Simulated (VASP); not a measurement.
**FeBiO3: magnetic orders**

Wanted: the lowest of several collinear orders of FeBiO3. The start is a cell from a database of measured crystal structures.

Calculated with VASP 6.6.1; PBE, DFT+U (Fe d 4.5 eV), spin-polarised, from parallel moments; plane waves and PAW (Fe, Bi_d, O), in the first sound run; inputs show where later runs differ.

This is a report of a sequence of runs, with most program output left out.

### 1. Starting point

It takes space group R3c (No. 161, trigonal). Conventional cell: a = 5.588 Å, b = 5.588 Å, c = 13.867 Å, α = 90.00°, β = 90.00°, γ = 120.00°. Nearest to Fe lie 6 O at 1.94 to 2.12 Å. Bi has 6 O at 2.31 to 2.52 Å nearest. Nearest to O lie 2 Fe at 1.94 to 2.12 Å and 2 Bi at 2.31 to 2.52 Å. Farther neighbours and most contacts between anions are not listed.

Coordinates:

```cif
data_structure
_symmetry_space_group_name_H-M 'P 1'
_symmetry_Int_Tables_number 1
_cell_length_a 5.6368
_cell_length_b 5.6368
_cell_length_c 5.6368
_cell_angle_alpha 59.424
_cell_angle_beta 59.424
_cell_angle_gamma 59.424
_cell_volume 124.98
loop_
_atom_site_label
_atom_site_type_symbol
_atom_site_fract_x
_atom_site_fract_y
_atom_site_fract_z
_atom_site_occupancy
Fe1 Fe 0.22120 0.22120 0.22120 1
Fe2 Fe 0.72120 0.72120 0.72120 1
Bi3 Bi 0.00000 0.00000 0.00000 1
Bi4 Bi 0.50000 0.50000 0.50000 1
O5 O 0.39730 0.52330 0.94230 1
O6 O 0.94230 0.39730 0.52330 1
O7 O 0.52330 0.94230 0.39730 1
O8 O 0.44230 0.02330 0.89730 1
O9 O 0.02330 0.89730 0.44230 1
O10 O 0.89730 0.44230 0.02330 1
```

### 2. Magnetic order, 10 atoms, start order ferro

Each run starts from other signs of the moments at the same geometry and cutoff; gentle mixing helps it keep them. Any wave vector in a name is a fraction of the reciprocal vectors of the first cell as typed.

INCAR

```
SYSTEM = FeBiO3
PREC = Normal
ENCUT = 480
EDIFF = 1E-06
NELM = 150
ISMEAR = -1
SIGMA = 0.05
LREAL = .FALSE.
ALGO = Normal
GGA = PE
NBANDS = 51
ISPIN = 2
MAGMOM = 4 4 0 0 0 0 0 0 0 0
LDAU = .TRUE.
LDAUTYPE = 2
LDAUL = 2 -1 -1
LDAUU = 4.5 0 0
LDAUJ = 0 0 0
LDAUPRINT = 1
LASPH = .TRUE.
LMAXMIX = 4
LORBIT = 11
LWAVE = .FALSE.
LCHARG = .TRUE.
KPAR = 4
AMIX = 0.2
BMIX = 1E-04
AMIX_MAG = 0.8
BMIX_MAG = 1E-04
```

POSCAR

```
FeBiO3
1.0
    2.7938000000      1.6130011821      4.6223333333
   -2.7938000000      1.6130011821      4.6223333333
    0.0000000000     -3.2260023641      4.6223333333
Fe Bi O
2 2 6
Direct
    0.2212000000      0.2212000000      0.2212000000
    0.7212000000      0.7212000000      0.7212000000
    0.0000000000      0.0000000000      0.0000000000
    0.5000000000      0.5000000000      0.5000000000
    0.3973000000      0.5233000000      0.9423000000
    0.9423000000      0.3973000000      0.5233000000
    0.5233000000      0.9423000000      0.3973000000
    0.4423000000      0.0233000000      0.8973000000
    0.0233000000      0.8973000000      0.4423000000
    0.8973000000      0.4423000000      0.0233000000
```

KPOINTS

```
Automatic mesh
0
Gamma
8 8 8
0 0 0
```

The projector-augmented-wave data sets are Fe, Bi_d and O (PBE family, release 64).

On the command line:

```
$ mpirun -np 4 vasp_std
```

The job ended after 1.7 min (4 MPI ranks of Intel Xeon 6975P-C (Granite Rapids), shared host; peak memory 2.2 GiB; 6.6 min of CPU time).

The magnetic state follows from one typed start and may not be the lowest. The gap is read on the k-mesh alone, so it is an upper bound where the band edges lie off the mesh.

Numbers from this step:

```yaml
electronic_cycles: 21
electrons: 82
free_energy_toten: -62.1673 eV
fermi_energy: 6.681 eV
moment_of_the_cell_from_the_last_line_of_the_log: 10.00 μB
metallic: no
gap_on_the_k_mesh: 1.523 eV
least_direct_gap_on_the_k_mesh: 1.559 eV
```

Spin moment in the PAW sphere by atom:

| atom | spin moment in the PAW sphere (μB) |
| --- | --- |
| Fe1 | 4.35 |
| Fe2 | 4.35 |
| Bi3 | 0.02 |
| Bi4 | 0.02 |
| O5 | 0.18 |
| O6 | 0.18 |
| O7 | 0.18 |
| O8 | 0.18 |
| O9 | 0.18 |
| O10 | 0.18 |

Force by atom:

| atom | x (eV/Å) | y (eV/Å) | z (eV/Å) | size |
| --- | --- | --- | --- | --- |
| Fe1 | 0.000 | 0.000 | -0.014 | 0.014 |
| Fe2 | 0.000 | 0.000 | -0.014 | 0.014 |
| Bi3 | 0.000 | 0.000 | -0.112 | 0.112 |
| Bi4 | 0.000 | 0.000 | -0.112 | 0.112 |
| O5 | -0.194 | 0.381 | 0.042 | 0.430 |
| O6 | -0.233 | -0.359 | 0.042 | 0.430 |
| O7 | 0.427 | -0.022 | 0.042 | 0.430 |
| O8 | -0.427 | -0.022 | 0.042 | 0.430 |
| O9 | 0.194 | 0.381 | 0.042 | 0.430 |
| O10 | 0.233 | -0.359 | 0.042 | 0.430 |

Spin density in the ac plane of the conventional cell at fractional y = 0.000, with atoms of Fe and Bi and O within 0.2 Å of it.

Ten even steps from '_' (0.0 e/Å³) to '@' (4.9 e/Å³), each cell a mean:
```
______________________________
______________________________
______________________________
______________________________
##--______________________..++
@@==______________________::##
..__________________________..
______________________________
______________________________
______________________________
______________________________
______________________________
______________________________
______________________________
______________________________
______________________________
**::______________________..++
@@==______________________::##
..__________________________..
______________________________
______________________________
______________________________
______________________________
______________________________
```
Columns run along a (5.6 Å), rows up along c (13.9 Å), edges of the conventional cell, whose origin can differ from the input's. Atoms in or near the plane, at fractional coordinates: Fe at (0.00, 0.78), Fe at (0.00, 0.28), Bi at (0.00, 0.00), Bi at (0.00, 0.50), O at (0.43, 0.05), O at (0.56, 0.55).

Valence density in the ac plane of the conventional cell at fractional y = 0.000, with atoms of Fe and Bi and O within 0.2 Å of it. It is the smooth field of the valence electrons, not physical close to the nuclei.

Ten steps, logarithmic in the rise over the least value, from '0' (0.05 × 1e0 e/Å³) to '9' (8.15 × 1e0 e/Å³), each cell a mean:
```
985212332112479
543110001244445
222210012577532
322210012466533
863111000122358
974343200001268
544576410012235
012455311011110
000122111100000
210001246531012
753101489863346
985201368753479
985211123322479
543443200001235
224676310012222
334565310011223
863222100011258
974110001344368
542210013566435
011110012455321
000001111222100
211124653100012
753247986300246
985346875201479
```
Columns run along a (5.6 Å), rows up along c (13.9 Å), edges of the conventional cell, whose origin can differ from the input's. Atoms in or near the plane, at fractional coordinates: Fe at (0.00, 0.78), Fe at (0.00, 0.28), Bi at (0.00, 0.00), Bi at (0.00, 0.50), O at (0.43, 0.05), O at (0.56, 0.55).

The largest moment at the end is 4.35 μB, and the moments of the cell sum to 10.00 μB.

### 3. Magnetic order, 20 atoms, start order antiferro q=(0,1/2,1/2)

This step: PBE, DFT+U (Fe d 4.5 eV), spin-polarised, from moments of both signs; plane waves and PAW (Fe, Bi_d, O) (VASP 6.6.1).

System of this step: FeBiO3. It takes space group R3c (No. 161, trigonal). Conventional cell: a = 5.588 Å, b = 5.588 Å, c = 13.867 Å, α = 90.00°, β = 90.00°, γ = 120.00°. Nearest to Fe lie 6 O at 1.94 to 2.12 Å. Nearest to Bi lie 6 O at 2.31 to 2.52 Å. Nearest to O lie 2 Fe at 1.94 to 2.12 Å and 2 Bi at 2.31 to 2.52 Å. Nearest to O lie 2 Fe at 1.94 to 2.12 Å and 2 Bi at 2.31 to 2.52 Å. Farther neighbours and most contacts between anions are not listed.

INCAR, as its differences from that of step 2:

```diff
@@ -7,8 +7,8 @@
 SIGMA = 0.05
-LREAL = .FALSE.
+LREAL = Auto
 ALGO = Normal
 GGA = PE
-NBANDS = 51
+NBANDS = 102
 ISPIN = 2
-MAGMOM = 4 4 0 0 0 0 0 0 0 0
+MAGMOM = 4 -4 4 -4 0 0 0 0 0 0 0 0 0 0 0 0 0 0 0 0
 LDAU = .TRUE.
```

POSCAR

```
FeBiO3
1.0
    2.7938000000      1.6130011821      4.6223333333
   -5.5876000000      3.2260023642      9.2446666666
   -2.7938000000     -1.6130011820      9.2446666666
Fe Bi O
4 4 12
Direct
    0.2212000000      0.0000000000      0.2212000000
    0.2212000000      0.5000000000      0.2212000000
    0.7212000000      0.0000000000      0.7212000000
    0.7212000000      0.5000000000      0.7212000000
    0.0000000000      0.0000000000      0.0000000000
    0.0000000000      0.5000000000      0.0000000000
    0.5000000000      0.0000000000      0.5000000000
    0.5000000000      0.5000000000      0.5000000000
    0.3973000000      0.7905000000      0.9423000000
    0.3973000000      0.2905000000      0.9423000000
    0.9423000000      0.9370000000      0.5233000000
    0.9423000000      0.4370000000      0.5233000000
    0.5233000000      0.2725000000      0.3973000000
    0.5233000000      0.7725000000      0.3973000000
    0.4423000000      0.5630000000      0.8973000000
    0.4423000000      0.0630000000      0.8973000000
    0.0233000000      0.2275000000      0.4423000000
    0.0233000000      0.7275000000      0.4423000000
    0.8973000000      0.2095000000      0.0233000000
    0.8973000000      0.7095000000      0.0233000000
```

KPOINTS

```
Automatic mesh
0
Gamma
8 4 8
0 0 0
```

On the command line:

```
$ mpirun -np 4 vasp_std
```

Elapsed: 24 min, on 4 MPI ranks; peak memory 8.1 GiB.

This step gave:

```yaml
electronic_cycles: 26
electrons: 164
free_energy_toten: -124.9730 eV
fermi_energy: 6.699 eV
gap_on_the_k_mesh: 2.234 eV
least_direct_gap_on_the_k_mesh: 2.268 eV
```

Spin moment in the PAW sphere by atom:

```
atom  spin moment in the PAW sphere (μB)
 Fe1                                4.24
 Fe2                               -4.24
 Fe3                                4.24
 Fe4                               -4.24
 Bi5                                0.00
 Bi6                                0.00
 Bi7                                0.00
 Bi8                                0.00
  O9                               -0.04
 O10                                0.04
 O11                                0.14
 O12                               -0.14
 O13                               -0.04
 O14                                0.04
 O15                               -0.14
 O16                                0.14
 O17                                0.04
 O18                               -0.04
 O19                               -0.04
 O20                                0.04
```

Force by atom:

| atom | x (eV/Å) | y (eV/Å) | z (eV/Å) | size |
| --- | --- | --- | --- | --- |
| Fe1 | -0.009 | -0.024 | -0.127 | 0.130 |
| Fe2 | -0.009 | -0.024 | -0.127 | 0.130 |
| Fe3 | -0.025 | 0.005 | -0.127 | 0.130 |
| Fe4 | -0.025 | 0.005 | -0.127 | 0.130 |
| Bi5 | 0.012 | 0.025 | -0.108 | 0.111 |
| Bi6 | 0.012 | 0.025 | -0.108 | 0.111 |
| Bi7 | 0.027 | -0.002 | -0.108 | 0.111 |
| Bi8 | 0.027 | -0.002 | -0.108 | 0.111 |
| O9 | -0.113 | 0.368 | 0.090 | 0.395 |
| O10 | -0.113 | 0.368 | 0.090 | 0.395 |
| O11 | -0.233 | -0.353 | 0.058 | 0.426 |
| O12 | -0.233 | -0.353 | 0.058 | 0.426 |
| O13 | 0.377 | -0.075 | 0.088 | 0.394 |
| O14 | 0.377 | -0.075 | 0.088 | 0.394 |
| O15 | -0.422 | -0.025 | 0.058 | 0.426 |
| O16 | -0.422 | -0.025 | 0.058 | 0.426 |
| O17 | 0.124 | 0.364 | 0.088 | 0.394 |
| O18 | 0.124 | 0.364 | 0.088 | 0.394 |
| O19 | 0.262 | -0.282 | 0.090 | 0.395 |
| O20 | 0.262 | -0.282 | 0.090 | 0.395 |

Spin density in the ac plane at fractional y = 0.000, with atoms of Fe and Bi within 0.2 Å of it.

Values in e/Å³, 24 rows by 16 columns, each cell a mean:
```
0.0 0.0 0.0 0.0 0.0 0.0 0.1 0.2 0.1 0.0 0.0 0.0 0.0 0.0 0.0 0.0
0.0 0.0 0.0 0.0 0.0 0.0 0.0 0.1 0.1 0.0 0.0 0.0 0.0 0.0 0.0 0.0
0.0 0.0 0.0 0.0 0.0 0.0 0.0 0.0 0.0 0.0 0.0 0.0 0.0 0.0 0.0 0.0
0.0 0.0 0.0 0.0 0.0 0.0 0.0 0.0 0.0 0.1 0.1 0.1 0.0 0.0 0.0 0.0
0.0 0.0 0.0 0.0 0.0 0.0 0.0 0.0 0.2 0.6 1.1 0.8 0.3 0.0 0.0 0.0
0.0 0.0 0.0 0.0 0.0 0.0 0.0 0.0 0.1 1.0 3.3 4.0 2.0 0.4 0.0 0.0
0.0 0.0 0.0 0.0 0.0 0.0 0.0 0.0 0.0 0.5 2.6 5.7 4.8 1.8 0.2 0.0
0.0 0.0 0.0 0.0 0.0 0.0 0.0 0.0 0.0 0.1 0.6 2.6 3.7 2.3 0.6 0.1
0.0 0.0 0.0 0.0 0.0 0.0 0.0 0.0 0.0 0.0 0.1 0.3 0.8 0.9 0.4 0.1
0.0 0.0 0.0 0.0 0.0 0.0 0.0 0.0 0.0 0.0 0.0 0.0 0.1 0.1 0.1 0.0
0.0 0.0 0.0 0.0 0.0 0.0 0.0 0.0 0.0 0.0 0.0 0.0 0.0 0.0 0.0 0.0
0.0 0.0 0.0 0.0 0.0 0.0 0.0 0.0 0.0 0.0 0.0 0.0 0.0 0.0 0.1 0.1
0.1 0.0 0.0 0.0 0.0 0.0 0.0 0.0 0.0 0.0 0.0 0.0 0.0 0.0 0.1 0.2
0.1 0.0 0.0 0.0 0.0 0.0 0.0 0.0 0.0 0.0 0.0 0.0 0.0 0.0 0.0 0.1
0.0 0.0 0.0 0.0 0.0 0.0 0.0 0.0 0.0 0.0 0.0 0.0 0.0 0.0 0.0 0.0
0.0 0.1 0.1 0.1 0.0 0.0 0.0 0.0 0.0 0.0 0.0 0.0 0.0 0.0 0.0 0.0
0.1 0.6 1.1 0.8 0.3 0.0 0.0 0.0 0.0 0.0 0.0 0.0 0.0 0.0 0.0 0.0
0.1 1.1 3.2 4.0 2.1 0.4 0.0 0.0 0.0 0.0 0.0 0.0 0.0 0.0 0.0 0.0
0.0 0.5 2.7 5.5 5.0 1.7 0.2 0.0 0.0 0.0 0.0 0.0 0.0 0.0 0.0 0.0
0.0 0.1 0.7 2.5 3.8 2.4 0.5 0.1 0.0 0.0 0.0 0.0 0.0 0.0 0.0 0.0
0.0 0.0 0.1 0.3 0.8 0.9 0.4 0.1 0.0 0.0 0.0 0.0 0.0 0.0 0.0 0.0
0.0 0.0 0.0 0.0 0.1 0.1 0.1 0.0 0.0 0.0 0.0 0.0 0.0 0.0 0.0 0.0
0.0 0.0 0.0 0.0 0.0 0.0 0.0 0.0 0.0 0.0 0.0 0.0 0.0 0.0 0.0 0.0
0.0 0.0 0.0 0.0 0.0 0.0 0.1 0.1 0.0 0.0 0.0 0.0 0.0 0.0 0.0 0.0
```
Columns run along a (5.6 Å), rows up along c (9.8 Å). Atoms in or near the plane, at fractional coordinates: Fe at (0.22, 0.22), Fe at (0.72, 0.72), Bi at (0.00, 0.00), Bi at (0.50, 0.50).

Valence density in the ac plane at fractional y = 0.000, with atoms of Fe and Bi within 0.2 Å of it. It is the smooth field of the valence electrons, not physical close to the nuclei.

Values in units of 1e0 e/Å³, 24 rows by 16 columns, each cell a mean:
```
8.2 6.8 3.0 0.8 0.5 1.3 3.6 4.4 2.2 0.6 0.1 0.1 0.1 0.4 1.6 4.7
3.0 3.8 2.5 0.9 0.4 0.5 1.6 3.3 2.9 1.1 0.3 0.1 0.1 0.1 0.4 1.2
0.6 1.0 1.0 0.6 0.3 0.2 0.4 0.9 1.4 1.0 0.4 0.1 0.1 0.1 0.1 0.2
0.1 0.2 0.3 0.3 0.2 0.1 0.2 0.3 0.5 0.6 0.5 0.2 0.1 0.1 0.0 0.1
0.0 0.1 0.1 0.1 0.1 0.1 0.1 0.2 0.3 0.9 1.7 1.1 0.4 0.1 0.1 0.0
0.1 0.0 0.0 0.1 0.1 0.1 0.2 0.2 0.3 1.3 4.1 5.0 2.5 0.6 0.1 0.1
0.1 0.1 0.1 0.1 0.1 0.1 0.2 0.2 0.2 0.7 3.3 7.1 6.1 2.3 0.4 0.2
0.1 0.1 0.1 0.1 0.1 0.2 0.2 0.2 0.2 0.2 0.8 3.2 4.7 3.0 0.8 0.2
0.1 0.1 0.1 0.2 0.3 0.4 0.5 0.4 0.2 0.2 0.2 0.5 1.2 1.3 0.6 0.2
0.1 0.1 0.1 0.2 0.4 1.2 2.0 1.8 0.9 0.3 0.2 0.2 0.3 0.4 0.3 0.2
0.2 0.1 0.1 0.2 0.4 1.7 4.4 5.9 4.3 1.6 0.4 0.3 0.5 0.8 0.8 0.4
0.6 0.2 0.1 0.1 0.3 1.1 4.0 8.3 9.0 5.1 1.4 0.4 0.6 1.5 2.5 1.9
2.1 0.6 0.1 0.1 0.1 0.4 1.7 4.9 7.9 6.8 2.9 0.8 0.5 1.3 3.4 4.4
2.8 1.1 0.3 0.1 0.1 0.1 0.4 1.3 3.0 3.8 2.5 0.9 0.4 0.6 1.6 3.3
1.4 1.0 0.4 0.1 0.1 0.1 0.1 0.3 0.6 1.0 1.0 0.6 0.3 0.2 0.4 1.0
0.5 0.6 0.5 0.2 0.1 0.1 0.0 0.1 0.1 0.2 0.3 0.3 0.2 0.1 0.2 0.3
0.3 1.0 1.7 1.2 0.4 0.1 0.1 0.0 0.0 0.1 0.1 0.1 0.1 0.1 0.1 0.2
0.3 1.4 4.1 5.0 2.6 0.5 0.1 0.1 0.1 0.0 0.0 0.1 0.1 0.1 0.2 0.2
0.2 0.7 3.4 6.9 6.3 2.2 0.4 0.2 0.1 0.1 0.1 0.1 0.1 0.1 0.2 0.2
0.2 0.2 0.9 3.1 4.8 2.9 0.7 0.2 0.1 0.1 0.1 0.1 0.1 0.2 0.2 0.2
0.2 0.2 0.2 0.5 1.2 1.3 0.5 0.2 0.1 0.1 0.1 0.2 0.3 0.4 0.5 0.4
0.8 0.3 0.2 0.2 0.3 0.4 0.3 0.2 0.1 0.1 0.1 0.2 0.5 1.2 1.9 1.8
4.1 1.5 0.4 0.3 0.5 0.8 0.7 0.4 0.2 0.1 0.1 0.2 0.5 1.7 4.4 6.1
9.3 5.0 1.5 0.5 0.6 1.5 2.5 1.7 0.6 0.2 0.1 0.1 0.3 1.1 4.0 8.5
```
Columns run along a (5.6 Å), rows up along c (9.8 Å). Atoms in or near the plane, at fractional coordinates: Fe at (0.22, 0.22), Fe at (0.72, 0.72), Bi at (0.00, 0.00), Bi at (0.50, 0.50).

The largest moment at the end is 4.24 μB, and the moments of the cell sum to 0.00 μB.

### 4. Magnetic order, 20 atoms, start order antiferro q=(0,0,1/2)

INCAR, as its differences from that of step 3:

```diff
@@ -23,3 +23,3 @@
 LWAVE = .FALSE.
-LCHARG = .TRUE.
+LCHARG = .FALSE.
 KPAR = 4
```

POSCAR

```
FeBiO3
1.0
    2.7938000000      1.6130011821      4.6223333333
   -2.7938000000      1.6130011821      4.6223333333
    0.0000000000     -6.4520047282      9.2446666666
Fe Bi O
4 4 12
Direct
    0.2212000000      0.2212000000      0.1106000000
    0.2212000000      0.2212000000      0.6106000000
    0.7212000000      0.7212000000      0.3606000000
    0.7212000000      0.7212000000      0.8606000000
    0.0000000000      0.0000000000      0.0000000000
    0.0000000000      0.0000000000      0.5000000000
    0.5000000000      0.5000000000      0.2500000000
    0.5000000000      0.5000000000      0.7500000000
    0.3973000000      0.5233000000      0.4711500000
    0.3973000000      0.5233000000      0.9711500000
    0.9423000000      0.3973000000      0.2616500000
    0.9423000000      0.3973000000      0.7616500000
    0.5233000000      0.9423000000      0.1986500000
    0.5233000000      0.9423000000      0.6986500000
    0.4423000000      0.0233000000      0.4486500000
    0.4423000000      0.0233000000      0.9486500000
    0.0233000000      0.8973000000      0.2211500000
    0.0233000000      0.8973000000      0.7211500000
    0.8973000000      0.4423000000      0.0116500000
    0.8973000000      0.4423000000      0.5116500000
```

KPOINTS

```
Automatic mesh
0
Gamma
8 8 4
0 0 0
```

On the command line:

```
$ mpirun -np 4 vasp_std
```

Run time: 20 min. Hardware: 4 MPI ranks; peak memory 11 GiB; 81 min of CPU time.

(Part 1 of 2 ends here.)

[Lines on the potential files, build, host, timing and source positions are cut from VASP's logs without a mark.]

[Logs are printed without paths, hosts, clocks, repeated set-up lines and the standing remarks that a program may print on its own settings, such as how far it seeks lower states.]

[Hosts, paths, dates, database ids (printed as entryN), source tags and the programs' standing remarks are cut or masked in the printed files.]

[Runs that stopped without an error message from VASP are left out.]

[In band tables of VASP the shares of atoms and orbitals are scaled to a sum of 1 inside the atoms' spheres.]
